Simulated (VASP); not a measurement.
# Zn3Ag4 in VASP: a series of runs

Runs on Zn3Ag4. Level: PBE. Tasks: work function.

All numbers are computed with VASP 6.6.1; they aren't measurements. Logs are shortened: lines on timing, memory, paths and dates and some standing lists are left out, and cuts for length are marked.

## (1) The structure

The cell holds a slab with vacuum, 7 atoms: a = 2.872 Å, b = 2.872 Å, c = 28.253 Å, α = 90.00°, β = 90.00°, γ = 60.01°.

## (2) Work function, PBE

Input file INCAR:

```
SYSTEM = Zn3Ag4
PREC = Accurate
ENCUT = 520
EDIFF = 1E-7
ISMEAR = -1
SIGMA = 0.05
LREAL = .FALSE.
LASPH = .TRUE.
NELM = 80
ALGO = Normal
ISIF = 2
LWAVE = .FALSE.
LCHARG = .FALSE.
LDIPOL = .TRUE.
IDIPOL = 3
DIPOL = 0.5 0.5 0.500
GGA = PE
EFIELD = -0.1
LVHAR = .TRUE.
LVACPOTAV = .TRUE.
```

Input file KPOINTS:

```
Automatic mesh
0
G
  11 11 1
  0 0 0
```

Input file POSCAR:

```
Zn3Ag4
1.0
    2.8722559075      0.0000000000      0.0000000000
    1.4357104461      2.4876875835      0.0000000000
    0.0000000000      0.0000000000     28.2526549104
Ag Zn
4 3
Direct
    0.3377031647      0.3377031647      0.2654617778
    0.3435403454      0.3435403454      0.4218205926
    0.3493775260      0.3493775260      0.5781794074
    0.3552147067      0.3552147067      0.7345382222
    0.6739752025      0.6739752025      0.3436408506
    0.6798123832      0.6798123832      0.4999996654
    0.6856495639      0.6856495639      0.6563584802
```

Potentials or basis: VASP PAW PBE potentials, release 64 (Ag, Zn).

On the command line:

```bash
$ cat potpaw_PBE.64/Ag/POTCAR potpaw_PBE.64/Zn/POTCAR > POTCAR
$ mpirun -np 1 vasp_std > vasp.out
```

OUTCAR:

```text
SYSTEM = Zn3Ag4
   PREC = Accurate
   ENCUT = 520
   EDIFF = 1E-7
   ISMEAR = -1
   LREAL = .FALSE.
   LASPH = .TRUE.
   NELM = 80
   ISIF = 2
   GGA = PE

 ion  position               nearest neighbor table
   1  0.338  0.338  0.265-   5 2.76   5 2.76   5 2.77
   2  0.344  0.344  0.422-   5 2.75   6 2.76   6 2.76   5 2.77   5 2.77   6 2.77
   3  0.349  0.349  0.578-   6 2.75   7 2.76   7 2.76   6 2.77   6 2.77   7 2.77
   4  0.355  0.355  0.735-   7 2.75   7 2.77   7 2.77
   5  0.674  0.674  0.344-   2 2.75   1 2.76   1 2.76   2 2.77   2 2.77   1 2.77
   6  0.680  0.680  0.500-   3 2.75   2 2.76   2 2.76   3 2.77   3 2.77   2 2.77
   7  0.686  0.686  0.656-   4 2.75   3 2.76   3 2.76   4 2.77   4 2.77   3 2.77

  LATTYP: Found a base centered orthorhombic cell.
 ALAT       =     2.8726733848
 B/A-ratio  =     1.7317151809
 C/A-ratio  =     9.8349694260

  Lattice vectors:

 A1 = (  -1.4357104461,  -2.4876875835,   0.0000000000)
 A2 = (   2.8722559075,   0.0000000000,   0.0000000000)
 A3 = (   0.0000000000,   0.0000000000,  28.2526549104)

Analysis of symmetry for initial positions (statically):
=====================================================================
 Subroutine PRICEL returns:
 Original cell was already a primitive cell.

 Routine SETGRP: Setting up the symmetry group for a
 base centered orthorhombic supercell.

 Subroutine GETGRP returns: Found  2 space group operations
 (whereof  2 operations were pure point group operations)
 out of a pool of  8 trial point group operations.

The static configuration has the point symmetry C_1h.

Analysis of symmetry for dynamics (positions and initial velocities):
=====================================================================
 An external electric field (EFIELD) may reduce the allowed symmetry operations
 Subroutine PRICEL returns:
 Original cell was already a primitive cell.

 Routine SETGRP: Setting up the symmetry group for a
 base centered orthorhombic supercell.

 Subroutine GETGRP returns: Found  2 space group operations
 (whereof  2 operations were pure point group operations)
 out of a pool of  8 trial point group operations.

The dynamic configuration has the point symmetry C_1h.

 Subroutine INISYM returns: Found  2 space group operations
 (whereof  2 operations are pure point group operations),
 and found     1 'primitive' translations

----------------------------------------------------------------------------------------

                                     Primitive cell

  volume of cell :     201.8730

[... 109 lines left out ...]
   NELECT =      80.0000    total number of electrons
   NUPDOWN=      -1.0000    fix difference up-down
   EMIN   =  10.00;   EMAX   =-10.00  energy-range for DOS
   EFERMI =   0.00;   METHOD = LEGACY
   ISMEAR =    -1;   SIGMA  =   0.05  broadening in eV -4-tet -1-fermi 0-gaus
   EFERMI_NEDOS =   21; number of points for ismear=-14 and -15
   IALGO  =     38    algorithm
   IMIX   =      4    mixing-type and parameters
     AMIX     =   0.40;   BMIX     =  1.00
     AMIX_MAG =   1.60;   BMIX_MAG =  1.00
  volume/ion in A,a.u.               =      28.84       194.62
  Fermi-wavevector in a.u.,A,eV,Ry     =   1.202482  2.272362 19.673535  1.445964
  Thomas-Fermi vector in A             =   2.338263
   LORBIT       =      0    0 simple, 1 ext, 2 COOP (PROOUT), +10 PAW based schemes
   GGA     = PE    functional components
   LHFCALC =     F    Hartree Fock is set to
   AEXX    =    0.0000 exact exchange contribution
   IVDW    =     0    specifies the selected vdW correction
   LEPSILON=     F    determine dielectric tensor
   LRPA    =     F    only Hartree local field effects (RPA)
 non-spin polarized calculation
  energy-cutoff  :      520.00
  volume of cell :      201.87
 maximum number of plane-waves:      5505
 NGX is ok and might be reduce to    24
   NGX = 11   NGY = 11   NGZ =105

 dipolmoment           0.000000      0.000000      0.000000 electrons x Angstroem

 number of electron      79.9999999 magnetization

 dipolmoment           0.000000      0.000000     -0.065522 electrons x Angstroem

 Free energy of the ion-electron system (eV)
  ---------------------------------------------------
  ext. energy  EPLUGINS =         0.00000000
  ---------------------------------------------------
  free energy    TOTEN  =       -13.65458889 eV

  energy without entropy =      -13.61687527  energy(sigma->0) =      -13.63573208

 E-fermi :   1.6442     XC(G=0):  -7.2858

 val. band max:        1.6002046070   @ k =  -0.4545   0.4545   0.0000
 cond. band min:       1.6537695782   @ k =  -0.2727   0.1818   0.0000
 fundamental gap:      0.0535649712
 Fermi energy:         1.6442262950

 k-point     1 :       0.0000    0.0000    0.0000
  band No.  band energies     occupation
      1      -7.6905      2.00000
      2      -7.3070      2.00000
      3      -6.8032      2.00000
      4      -6.2542      2.00000
      5      -6.1951      2.00000
      6      -5.8911      2.00000
[... 1213 lines left out ...]
     47       7.9075      0.00000
     48       8.0086      0.00000

 [... further k-points ...]

------------------------ aborting loop because EDIFF is reached ----------------------------------------

  FORCE on cell =-STRESS in cart. coord.  units (eV):
  Direction    XX          YY          ZZ          XY          YZ          ZX
  --------------------------------------------------------------------------------------
  -------------------------------------------------------------------------------------
  Total        1.5707278      1.5724524      2.2323171     -0.0014941     -0.0636442     -0.1102137
  in kB       12.4661766     12.4798638     17.7169202     -0.0118581     -0.5051162     -0.8747180
  external PRESSURE =      14.2209868 kB  Pullay stress =       0.0000000 kB

 VOLUME and BASIS-vectors are now :
 -----------------------------------------------------------------------------
  energy-cutoff  :      520.00
  volume of cell :      201.87
      direct lattice vectors                 reciprocal lattice vectors
     2.872255908  0.000000000  0.000000000     0.348158393 -0.200931437  0.000000000
     1.435710446  2.487687584  0.000000000     0.000000000  0.401979737  0.000000000
     0.000000000  0.000000000 28.252654910     0.000000000  0.000000000  0.035394904

 POSITION                                       TOTAL-FORCE (eV/Angst)
 -----------------------------------------------------------------------------------
      1.45481      0.84010      7.50000         0.006408      0.003701     -0.139019
      1.47996      0.85462     11.91755         0.002065      0.001192      0.023722
      1.50511      0.86914     16.33510        -0.002797     -0.001615     -0.022933
      1.53025      0.88366     20.75265        -0.006683     -0.003859      0.136051
      2.90346      1.67664      9.70877         0.001945      0.001123     -0.062044
      2.92861      1.69116     14.12632        -0.000044     -0.000026     -0.000163
      2.95376      1.70568     18.54387        -0.000894     -0.000516      0.064385
 -----------------------------------------------------------------------------------
    total drift:                                0.000277      0.000160      0.001154

  FREE ENERGIE OF THE ION-ELECTRON SYSTEM (eV)
  ---------------------------------------------------
  free  energy   TOTEN  =       -13.6545888882 eV

  energy  without entropy=      -13.6168752679  energy(sigma->0) =      -13.63573208

 vacuum level on the upper side and lower side of the slab         6.682         5.852
```

OSZICAR:

```text
N       E                     dE             d eps       ncg     rms          rms(c)
DAV:   1     0.670881026278E+03    0.67088E+03   -0.38217E+04  3456   0.186E+03
DAV:   2     0.464050171026E+02   -0.62448E+03   -0.58414E+03  3512   0.459E+02
DAV:   3    -0.138551130001E+02   -0.60260E+02   -0.58784E+02  3832   0.150E+02
DAV:   4    -0.153183934792E+02   -0.14633E+01   -0.14603E+01  3792   0.259E+01
[... 12 lines left out ...]
DAV:  58    -0.136545877784E+02   -0.38222E-06   -0.20265E-07  2608   0.391E-03    0.408E-04
DAV:  59    -0.136545888626E+02   -0.10842E-05   -0.46389E-07  2312   0.158E-03    0.536E-04
DAV:  60    -0.136545886399E+02    0.22266E-06   -0.62614E-08  2272   0.104E-03    0.220E-04
DAV:  61    -0.136545888687E+02   -0.22871E-06   -0.76878E-08  2056   0.747E-04    0.586E-04
DAV:  62    -0.136545888882E+02   -0.19547E-07   -0.35064E-09  2016   0.645E-04
   1 F= -.13654589E+02 E0= -.13635732E+02  d E =-.377136E-01
```

stdout:

```text
POSCAR found type information on POSCAR AgZn
 POSCAR found :  2 types and       7 ions
 scaLAPACK will be used
 LDA part: xc-table for (Slater+PW92), standard interpolation
 POSCAR, INCAR and KPOINTS ok, starting setup
 FFT: planning ... GRIDC
 FFT: planning ... GRID_SOFT
 FFT: planning ... GRID
 WAVECAR not read
 entering main loop
 -----------------------------------------------------------------------------
|                                                                             |
|           W    W    AA    RRRRR   N    N  II  N    N   GGGG   !!!           |
|           W    W   A  A   R    R  NN   N  II  NN   N  G    G  !!!           |
|           W    W  A    A  R    R  N N  N  II  N N  N  G       !!!           |
|           W WW W  AAAAAA  RRRRR   N  N N  II  N  N N  G  GGG   !            |
|           WW  WW  A    A  R   R   N   NN  II  N   NN  G    G                |
|           W    W  A    A  R    R  N    N  II  N    N   GGGG   !!!           |
|                                                                             |
|     Did not find any points to average over, which means that no vacuum     |
|     field-free region was found. Please increase the size of  your cell     |
|     in the dimension of the dipole correction to obtain accurate            |
|     workfunction values.                                                    |
|                                                                             |
 -----------------------------------------------------------------------------
```

Wall time 9.8 min (1 thread of Intel Xeon 6975P-C (Granite Rapids), shared host); peak memory 0.52 GiB.

What came out:

```yaml
Free_energy: -13.6546 eV
Largest_force: 0.139 eV/Å
Band_gap_on_the_k_mesh: none (metal or under the smearing width)
Work_function_of_the_upper_face: 5.04 eV
Work_function_of_the_lower_face: 4.21 eV
```

Forces on the atoms (eV/Å):
```
Ag   0.006  0.004 -0.139
Ag   0.002  0.001  0.024
Ag  -0.003 -0.002 -0.023
Ag  -0.007 -0.004  0.136
Zn   0.002  0.001 -0.062
Zn   0.000  0.000  0.000
Zn  -0.001 -0.001  0.064
```

Levels at points of the mesh, in eV from the Fermi level:
| k point | band 38 | band 39 | band 40 | band 41 | band 42 | band 43 |
| --- | --- | --- | --- | --- | --- | --- |
| (0.00, 0.00, 0.00) | -3.66 | -3.66 | -3.66 | -2.98 | -1.05 | -0.52 |

## (3) Work function, PBE

INCAR, as its differences from that of step 2:

```diff
@@ -17,3 +17,3 @@
 GGA = PE
-EFIELD = -0.1
+EFIELD = 0
 LVHAR = .TRUE.
```

KPOINTS is that of step 2.

POSCAR is that of step 2.

Potentials or basis: VASP PAW PBE potentials, release 64 (Ag, Zn).

On the command line:

```bash
$ cat potpaw_PBE.64/Ag/POTCAR potpaw_PBE.64/Zn/POTCAR > POTCAR
$ mpirun -np 1 vasp_std > vasp.out
```

OUTCAR:

```text
SYSTEM = Zn3Ag4
   PREC = Accurate
   ENCUT = 520
   EDIFF = 1E-7
   ISMEAR = -1
   LREAL = .FALSE.
   LASPH = .TRUE.
   NELM = 80
   ISIF = 2
   GGA = PE

 ion  position               nearest neighbor table
   1  0.338  0.338  0.265-   5 2.76   5 2.76   5 2.77
   2  0.344  0.344  0.422-   5 2.75   6 2.76   6 2.76   5 2.77   5 2.77   6 2.77
   3  0.349  0.349  0.578-   6 2.75   7 2.76   7 2.76   6 2.77   6 2.77   7 2.77
   4  0.355  0.355  0.735-   7 2.75   7 2.77   7 2.77
   5  0.674  0.674  0.344-   2 2.75   1 2.76   1 2.76   2 2.77   2 2.77   1 2.77
   6  0.680  0.680  0.500-   3 2.75   2 2.76   2 2.76   3 2.77   3 2.77   2 2.77
   7  0.686  0.686  0.656-   4 2.75   3 2.76   3 2.76   4 2.77   4 2.77   3 2.77

  LATTYP: Found a base centered orthorhombic cell.
 ALAT       =     2.8726733848
 B/A-ratio  =     1.7317151809
 C/A-ratio  =     9.8349694260
[... 1437 lines left out ...]
  external PRESSURE =      14.2053182 kB  Pullay stress =       0.0000000 kB

 VOLUME and BASIS-vectors are now :
 -----------------------------------------------------------------------------
  energy-cutoff  :      520.00
  volume of cell :      201.87
      direct lattice vectors                 reciprocal lattice vectors
     2.872255908  0.000000000  0.000000000     0.348158393 -0.200931437  0.000000000
     1.435710446  2.487687584  0.000000000     0.000000000  0.401979737  0.000000000
     0.000000000  0.000000000 28.252654910     0.000000000  0.000000000  0.035394904

 POSITION                                       TOTAL-FORCE (eV/Angst)
 -----------------------------------------------------------------------------------
      1.45481      0.84010      7.50000         0.006395      0.003693     -0.137506
      1.47996      0.85462     11.91755         0.002069      0.001195      0.023149
      1.50511      0.86914     16.33510        -0.002792     -0.001612     -0.023524
      1.53025      0.88366     20.75265        -0.006699     -0.003869      0.137157
      2.90346      1.67664      9.70877         0.001955      0.001129     -0.062769
      2.92861      1.69116     14.12632        -0.000046     -0.000027     -0.000129
      2.95376      1.70568     18.54387        -0.000882     -0.000509      0.063623
 -----------------------------------------------------------------------------------
    total drift:                                0.000277      0.000160      0.001146

  FREE ENERGIE OF THE ION-ELECTRON SYSTEM (eV)
  ---------------------------------------------------
  free  energy   TOTEN  =       -13.6513128781 eV

  energy  without entropy=      -13.6136038223  energy(sigma->0) =      -13.63245835

 vacuum level on the upper side and lower side of the slab         6.269         6.269
```

OSZICAR:

```text
N       E                     dE             d eps       ncg     rms          rms(c)
DAV:   1     0.671476451437E+03    0.67148E+03   -0.38212E+04  3456   0.186E+03
DAV:   2     0.459422682114E+02   -0.62553E+03   -0.58519E+03  3536   0.459E+02
DAV:   3    -0.136044536684E+02   -0.59547E+02   -0.58200E+02  3856   0.149E+02
[... 20 lines left out ...]
DAV:  24    -0.136513111494E+02   -0.91763E-06   -0.34121E-08  2160   0.216E-03    0.335E-04
DAV:  25    -0.136513118529E+02   -0.70342E-06   -0.14955E-08  2096   0.734E-04    0.285E-04
DAV:  26    -0.136513126332E+02   -0.78038E-06   -0.22754E-08  2064   0.143E-03    0.176E-04
DAV:  27    -0.136513127852E+02   -0.15196E-06   -0.28794E-09  2032   0.549E-04    0.791E-05
DAV:  28    -0.136513128781E+02   -0.92912E-07   -0.29310E-09  2048   0.262E-04
   1 F= -.13651313E+02 E0= -.13632458E+02  d E =-.377091E-01
```

Wall time 4.3 min (1 thread of Intel Xeon 6975P-C (Granite Rapids), shared host); peak memory 0.52 GiB.

What came out:

```
Free energy                     : -13.6513 eV
Largest force                   : 0.138 eV/Å
Band gap on the k mesh          : none (metal or under the smearing width)
Work function of the upper face : 4.62 eV
Work function of the lower face : 4.62 eV
```

Forces in eV/Å, atoms in the order of the input:
```
Ag   0.006  0.004 -0.138
Ag   0.002  0.001  0.023
Ag  -0.003 -0.002 -0.024
Ag  -0.007 -0.004  0.137
Zn   0.002  0.001 -0.063
Zn   0.000  0.000  0.000
Zn  -0.001 -0.001  0.064
```

[end of part 1 of 2]
